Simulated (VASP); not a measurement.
# Al in VASP: notebook

Runs on Al. Level: r2SCAN. Tasks: single point.

Program: VASP 6.6.1. These are calculated values, not measurements. Logs are shortened: lines on timing, memory, paths and dates and some standing lists are left out, and cuts for length are marked.

### Step 1. The structure

The cell holds a slab with vacuum, 4 atoms: a = 2.812 Å, b = 2.812 Å, c = 26.300 Å, α = 90.00°, β = 90.00°, γ = 120.00°.

The slab is cut from a database's or a generator's crystal, which needn't be the stable form of the element.

### Step 2. Single point, r2SCAN

POSCAR reads:

```
Al
1.0
    2.8124550000      0.0000000000      0.0000000000
   -1.4062275000      2.4356574770      0.0000000000
    0.0000000000      0.0000000000     26.3002750000
Al
4
Direct
    0.6666670000      0.3333330000      0.4537376510
    0.3333330000      0.6666670000      0.3612129531
    0.6666670000      0.3333330000      0.6387870469
    0.3333330000      0.6666670000      0.5462623490
```

INCAR.step1 reads:

```
PREC = Accurate
ENCUT = 520
ISMEAR = -1
SIGMA = 0.15
LREAL = F
LASPH = T
NELM = 100
LDIPOL = T
IDIPOL = 3
DIPOL = 0.5 0.5 0.500
NBANDS = 14
GGA = PE
ALGO = Normal
EDIFF = 1E-4
LWAVE = T
LCHARG = F
```

INCAR.step2 reads:

```
PREC = Accurate
ENCUT = 520
EDIFF = 1E-6
ISMEAR = -1
SIGMA = 0.15
LREAL = F
LASPH = T
NELM = 100
ALGO = Normal
ISIF = 2
LWAVE = F
LCHARG = T
LDIPOL = T
IDIPOL = 3
DIPOL = 0.5 0.5 0.500
METAGGA = R2SCAN
LMIXTAU = T
LELF = T
LVHAR = T
LVACPOTAV = T
NBANDS = 14
ISTART = 1
```

KPOINTS reads:

```
Automatic mesh
0
Gamma
  7 7 1
```

Potentials or basis: VASP PAW PBE potentials, release 64 (Al).

The run is started by

```console
$ cat potpaw_PBE.64/Al/POTCAR > POTCAR
$ cp INCAR.step1 INCAR
$ mpirun -np 1 vasp_std > vasp.out
$ cp INCAR.step2 INCAR
$ mpirun -np 1 vasp_std > vasp.out
```

OUTCAR:

```text
PREC = Accurate
   ENCUT = 520
   EDIFF = 1E-6
   ISMEAR = -1
   LREAL = F
   LASPH = T
   NELM = 100
   ISIF = 2
   METAGGA = R2SCAN
   ISTART = 1

 ion  position               nearest neighbor table
   1  0.667  0.333  0.454-   2 2.93   2 2.93   4 2.93   4 2.93   2 2.93   4 2.93
   2  0.333  0.667  0.361-   1 2.93   1 2.93   1 2.93
   3  0.667  0.333  0.639-   4 2.93   4 2.93   4 2.93
   4  0.333  0.667  0.546-   3 2.93   3 2.93   1 2.93   1 2.93   3 2.93   1 2.93

  LATTYP: Found a hexagonal cell.
 ALAT       =     2.8124550000
 C/A-ratio  =     9.3513585106

  Lattice vectors:

 A1 = (   2.8124550000,   0.0000000000,   0.0000000000)
 A2 = (  -1.4062275000,   2.4356574770,   0.0000000000)
 A3 = (   0.0000000000,   0.0000000000,  26.3002750000)

Analysis of symmetry for initial positions (statically):
=====================================================================
 Subroutine PRICEL returns:
 Original cell was already a primitive cell.

 Routine SETGRP: Setting up the symmetry group for a
 hexagonal supercell.

 Subroutine GETGRP returns: Found 12 space group operations
 (whereof 12 operations were pure point group operations)
 out of a pool of 24 trial point group operations.

The static configuration has the point symmetry D_3d.

Analysis of symmetry for dynamics (positions and initial velocities):
=====================================================================
 Subroutine PRICEL returns:
 Original cell was already a primitive cell.

 Routine SETGRP: Setting up the symmetry group for a
 hexagonal supercell.

 Subroutine GETGRP returns: Found 12 space group operations
 (whereof 12 operations were pure point group operations)
 out of a pool of 24 trial point group operations.

The dynamic configuration has the point symmetry D_3d.

 Subroutine INISYM returns: Found 12 space group operations
 (whereof 12 operations are pure point group operations),
 and found     1 'primitive' translations

----------------------------------------------------------------------------------------

                                     Primitive cell

  volume of cell :     180.1615

  direct lattice vectors                    reciprocal lattice vectors
     2.812455000  0.000000000  0.000000000     0.355561245  0.205283380  0.000000000
    -1.406227500  2.435657477  0.000000000     0.000000000  0.410566760  0.000000000
[... 89 lines left out ...]
   IALGO  =     38    algorithm
   IMIX   =      4    mixing-type and parameters
     AMIX     =   0.40;   BMIX     =  1.00
     AMIX_MAG =   1.60;   BMIX_MAG =  1.00
  volume/ion in A,a.u.               =      45.04       303.95
  Fermi-wavevector in a.u.,A,eV,Ry     =   0.663612  1.254046  5.991755  0.440382
  Thomas-Fermi vector in A             =   1.737045
   LORBIT       =      0    0 simple, 1 ext, 2 COOP (PROOUT), +10 PAW based schemes
   METAGGA = R2SCAN    functional components
   LHFCALC =     F    Hartree Fock is set to
   AEXX    =    0.0000 exact exchange contribution
   IVDW    =     0    specifies the selected vdW correction
   LEPSILON=     F    determine dielectric tensor
   LRPA    =     F    only Hartree local field effects (RPA)
 non-spin polarized calculation
  energy-cutoff  :      520.00
  volume of cell :      180.16
 maximum number of plane-waves:      4877
 NGX is ok and might be reduce to    24
   NGX = 11   NGY = 11   NGZ = 97

 dipolmoment           0.000000      0.000000      0.000000 electrons x Angstroem

 number of electron      12.0000000 magnetization

 dipolmoment           0.000000      0.000000     -0.000000 electrons x Angstroem

 Free energy of the ion-electron system (eV)
  ---------------------------------------------------
  ext. energy  EPLUGINS =         0.00000000
  ---------------------------------------------------
  free energy    TOTEN  =       -25.97477603 eV

  energy without entropy =      -25.80841786  energy(sigma->0) =      -25.89159695

 E-fermi :   0.3028     XC(G=0):  -4.6490

 val. band max:        0.1099270594   @ k =   0.2857   0.1429   0.0000
 cond. band min:       0.3296242643   @ k =   0.4286   0.1429   0.0000
 fundamental gap:      0.2196972049
 Fermi energy:         0.3028487377

 k-point     1 :       0.0000    0.0000    0.0000
  band No.  band energies     occupation
      1     -10.9823      2.00000
      2     -10.0139      2.00000
      3      -8.3913      2.00000
      4      -6.2334      2.00000
      5      -3.6048      2.00000
      6      -0.6794      1.99714
      7       2.1773      0.00001
      8       4.0459      0.00000
      9       4.4762      0.00000
     10       5.2880      0.00000
     11       5.4603      0.00000
     12       7.1431      0.00000
     13       7.2524      0.00000
     14       9.5870      0.00000
[... 105 lines left out ...]
      1      -4.6493      2.00000
      2      -3.7312      2.00000
      3      -2.2583      2.00000
      4      -1.3842      1.99997
      5      -1.1098      1.99984
      6      -0.2648      1.95557
      7       0.0417      1.70168
      8       0.4250      0.61404
      9       1.4548      0.00092
     10       1.8764      0.00006
     11       2.6902      0.00000
     12       3.3785      0.00000
     13       4.1464      0.00000
     14       5.6267      0.00000

------------------------ aborting loop because EDIFF is reached ----------------------------------------

  FORCE on cell =-STRESS in cart. coord.  units (eV):
  Direction    XX          YY          ZZ          XY          YZ          ZX
  --------------------------------------------------------------------------------------
  -------------------------------------------------------------------------------------
  Total       -1.6733133     -1.6733133     -2.6040200      0.0000000      0.0000000      0.0000000
  in kB      -14.8807818    -14.8807818    -23.1575611      0.0000000      0.0000000      0.0000000
  external PRESSURE =     -17.6397082 kB  Pullay stress =       0.0000000 kB

 VOLUME and BASIS-vectors are now :
 -----------------------------------------------------------------------------
  energy-cutoff  :      520.00
  volume of cell :      180.16
      direct lattice vectors                 reciprocal lattice vectors
     2.812455000  0.000000000  0.000000000     0.355561245  0.205283380  0.000000000
    -1.406227500  2.435657477  0.000000000     0.000000000  0.410566760  0.000000000
     0.000000000  0.000000000 26.300275000     0.000000000  0.000000000  0.038022416

 POSITION                                       TOTAL-FORCE (eV/Angst)
 -----------------------------------------------------------------------------------
      1.40623      0.81189     11.93342        -0.000000      0.000000      0.141733
     -0.00000      1.62377      9.50000        -0.000000      0.000000      0.308672
      1.40623      0.81189     16.80027         0.000000     -0.000000     -0.308672
     -0.00000      1.62377     14.36685         0.000000     -0.000000     -0.141733
 -----------------------------------------------------------------------------------
    total drift:                                0.000000     -0.000000     -0.000000

  FREE ENERGIE OF THE ION-ELECTRON SYSTEM (eV)
  ---------------------------------------------------
  free  energy   TOTEN  =       -25.9747760335 eV

  energy  without entropy=      -25.8084178601  energy(sigma->0) =      -25.89159695

 vacuum level on the upper side and lower side of the slab         4.477         4.477
```

OUTCAR.step1:

```text
PREC = Accurate
   ENCUT = 520
   ISMEAR = -1
   LREAL = F
   LASPH = T
   NELM = 100
   GGA = PE
   EDIFF = 1E-4

 ion  position               nearest neighbor table
[... 347 lines left out ...]
      1.40623      0.81189     16.80027        -0.000000      0.000000     -0.161966
     -0.00000      1.62377     14.36685         0.000000      0.000000     -0.115387
 -----------------------------------------------------------------------------------
    total drift:                               -0.000000      0.000000      0.000000

  FREE ENERGIE OF THE ION-ELECTRON SYSTEM (eV)
  ---------------------------------------------------
  free  energy   TOTEN  =       -14.1443578302 eV

  energy  without entropy=      -13.9546711743  energy(sigma->0) =      -14.04951450

 vacuum level on the upper side and lower side of the slab         4.223         4.223
```

It took 48 s on 1 thread of Intel Xeon 6975P-C (Granite Rapids), shared host; peak memory 0.34 GiB.

What came out:

| Property | Result |
| --- | --- |
| Free energy | -25.9748 eV |
| Largest force | 0.309 eV/Å |
| Band gap on the k mesh | none (metal or under the smearing width) |
| Work function of the upper face | 4.17 eV |
| Work function of the lower face | 4.17 eV |

Forces on the atoms (eV/Å):
```
Al   0.000  0.000  0.142
Al   0.000  0.000  0.309
Al   0.000  0.000 -0.309
Al   0.000  0.000 -0.142
```

Caveat: the k mesh is coarse (spacing up to 0.37 Å⁻¹), so the values aren't converged; the PAW data sets were made with another functional, which shifts forces and pressure a little.

### Step 3. Single point, r2SCAN

POSCAR reads:

```
Al4C
1.0
    2.8124550000      0.0000000000      0.0000000000
   -1.4062275000      2.4356574770      0.0000000000
    0.0000000000      0.0000000000     26.3002750000
Al C
4 1
Direct
    0.6666670000      0.3333330000      0.4309242014
    0.3333330000      0.6666670000      0.3383995034
    0.6666670000      0.3333330000      0.6159735972
    0.3333330000      0.6666670000      0.5234488993
    0.6666670000      0.3333330000      0.6616004966
```

INCAR.step1 reads:

```
SYSTEM = Al4C
  ALGO = Normal
  DIPOL = 0.5 0.5 0.514
  EDIFF = 1E-4
  ENCUT = 520
  GGA = PE
  IDIPOL = 3
  ISMEAR = -1
  LASPH = .TRUE.
  LCHARG = .FALSE.
  LDIPOL = .TRUE.
  LREAL = .FALSE.
  LWAVE = .TRUE.
  NBANDS = 16
  NELM = 100
  PREC = Accurate
  SIGMA = 0.15
```

INCAR.step2 reads:

```
SYSTEM = Al4C
  ALGO = Normal
  DIPOL = 0.5 0.5 0.514
  EDIFF = 1E-7
  ENCUT = 520
  IDIPOL = 3
  ISIF = 2
  ISMEAR = -1
  ISTART = 1
  LASPH = .TRUE.
  LCHARG = .TRUE.
  LDIPOL = .TRUE.
  LELF = .TRUE.
  LMIXTAU = .TRUE.
  LREAL = .FALSE.
  LVACPOTAV = .TRUE.
  LVHAR = .TRUE.
  LWAVE = .FALSE.
  METAGGA = R2SCAN
  NBANDS = 16
  NELM = 100
  PREC = Accurate
  SIGMA = 0.15
```

KPOINTS reads:

```
k-points
0
G
  7 7 1
  0 0 0
```

Potentials or basis: VASP PAW PBE potentials, release 64 (Al, C).

The run is started by

```console
$ cat potpaw_PBE.64/Al/POTCAR potpaw_PBE.64/C/POTCAR > POTCAR
$ cp INCAR.step1 INCAR
$ mpirun -np 1 vasp_std > vasp.out
$ cp INCAR.step2 INCAR
$ mpirun -np 1 vasp_std > vasp.out
```

It took 94 s on 1 thread of Intel Xeon 6975P-C (Granite Rapids), shared host; peak memory 0.36 GiB.

The run converged. Its results:

```yaml
Free_energy: -17.2963 eV
Largest_force: 57.526 eV/Å
Band_gap_on_the_k_mesh: none (metal or under the smearing width)
Work_function_of_the_upper_face: 6.41 eV
Work_function_of_the_lower_face: 4.03 eV
```

Forces on the atoms (eV/Å):
```
Al    0.000   0.000   0.196
Al    0.000   0.000   0.336
Al    0.000   0.000 -57.526
Al    0.000   0.000  -0.292
C     0.000   0.000  57.285
```

Levels at points of the mesh, in eV from the Fermi level:
```
           k point  band 5  band 6  band 7  band 8  band 9  band 10
(0.00, 0.00, 0.00)   -5.41   -2.68   -0.54    1.31    1.31     1.81
```

Caveat: the k mesh is coarse (spacing up to 0.37 Å⁻¹), so the values aren't converged; the PAW data sets were made with another functional, which shifts forces and pressure a little.
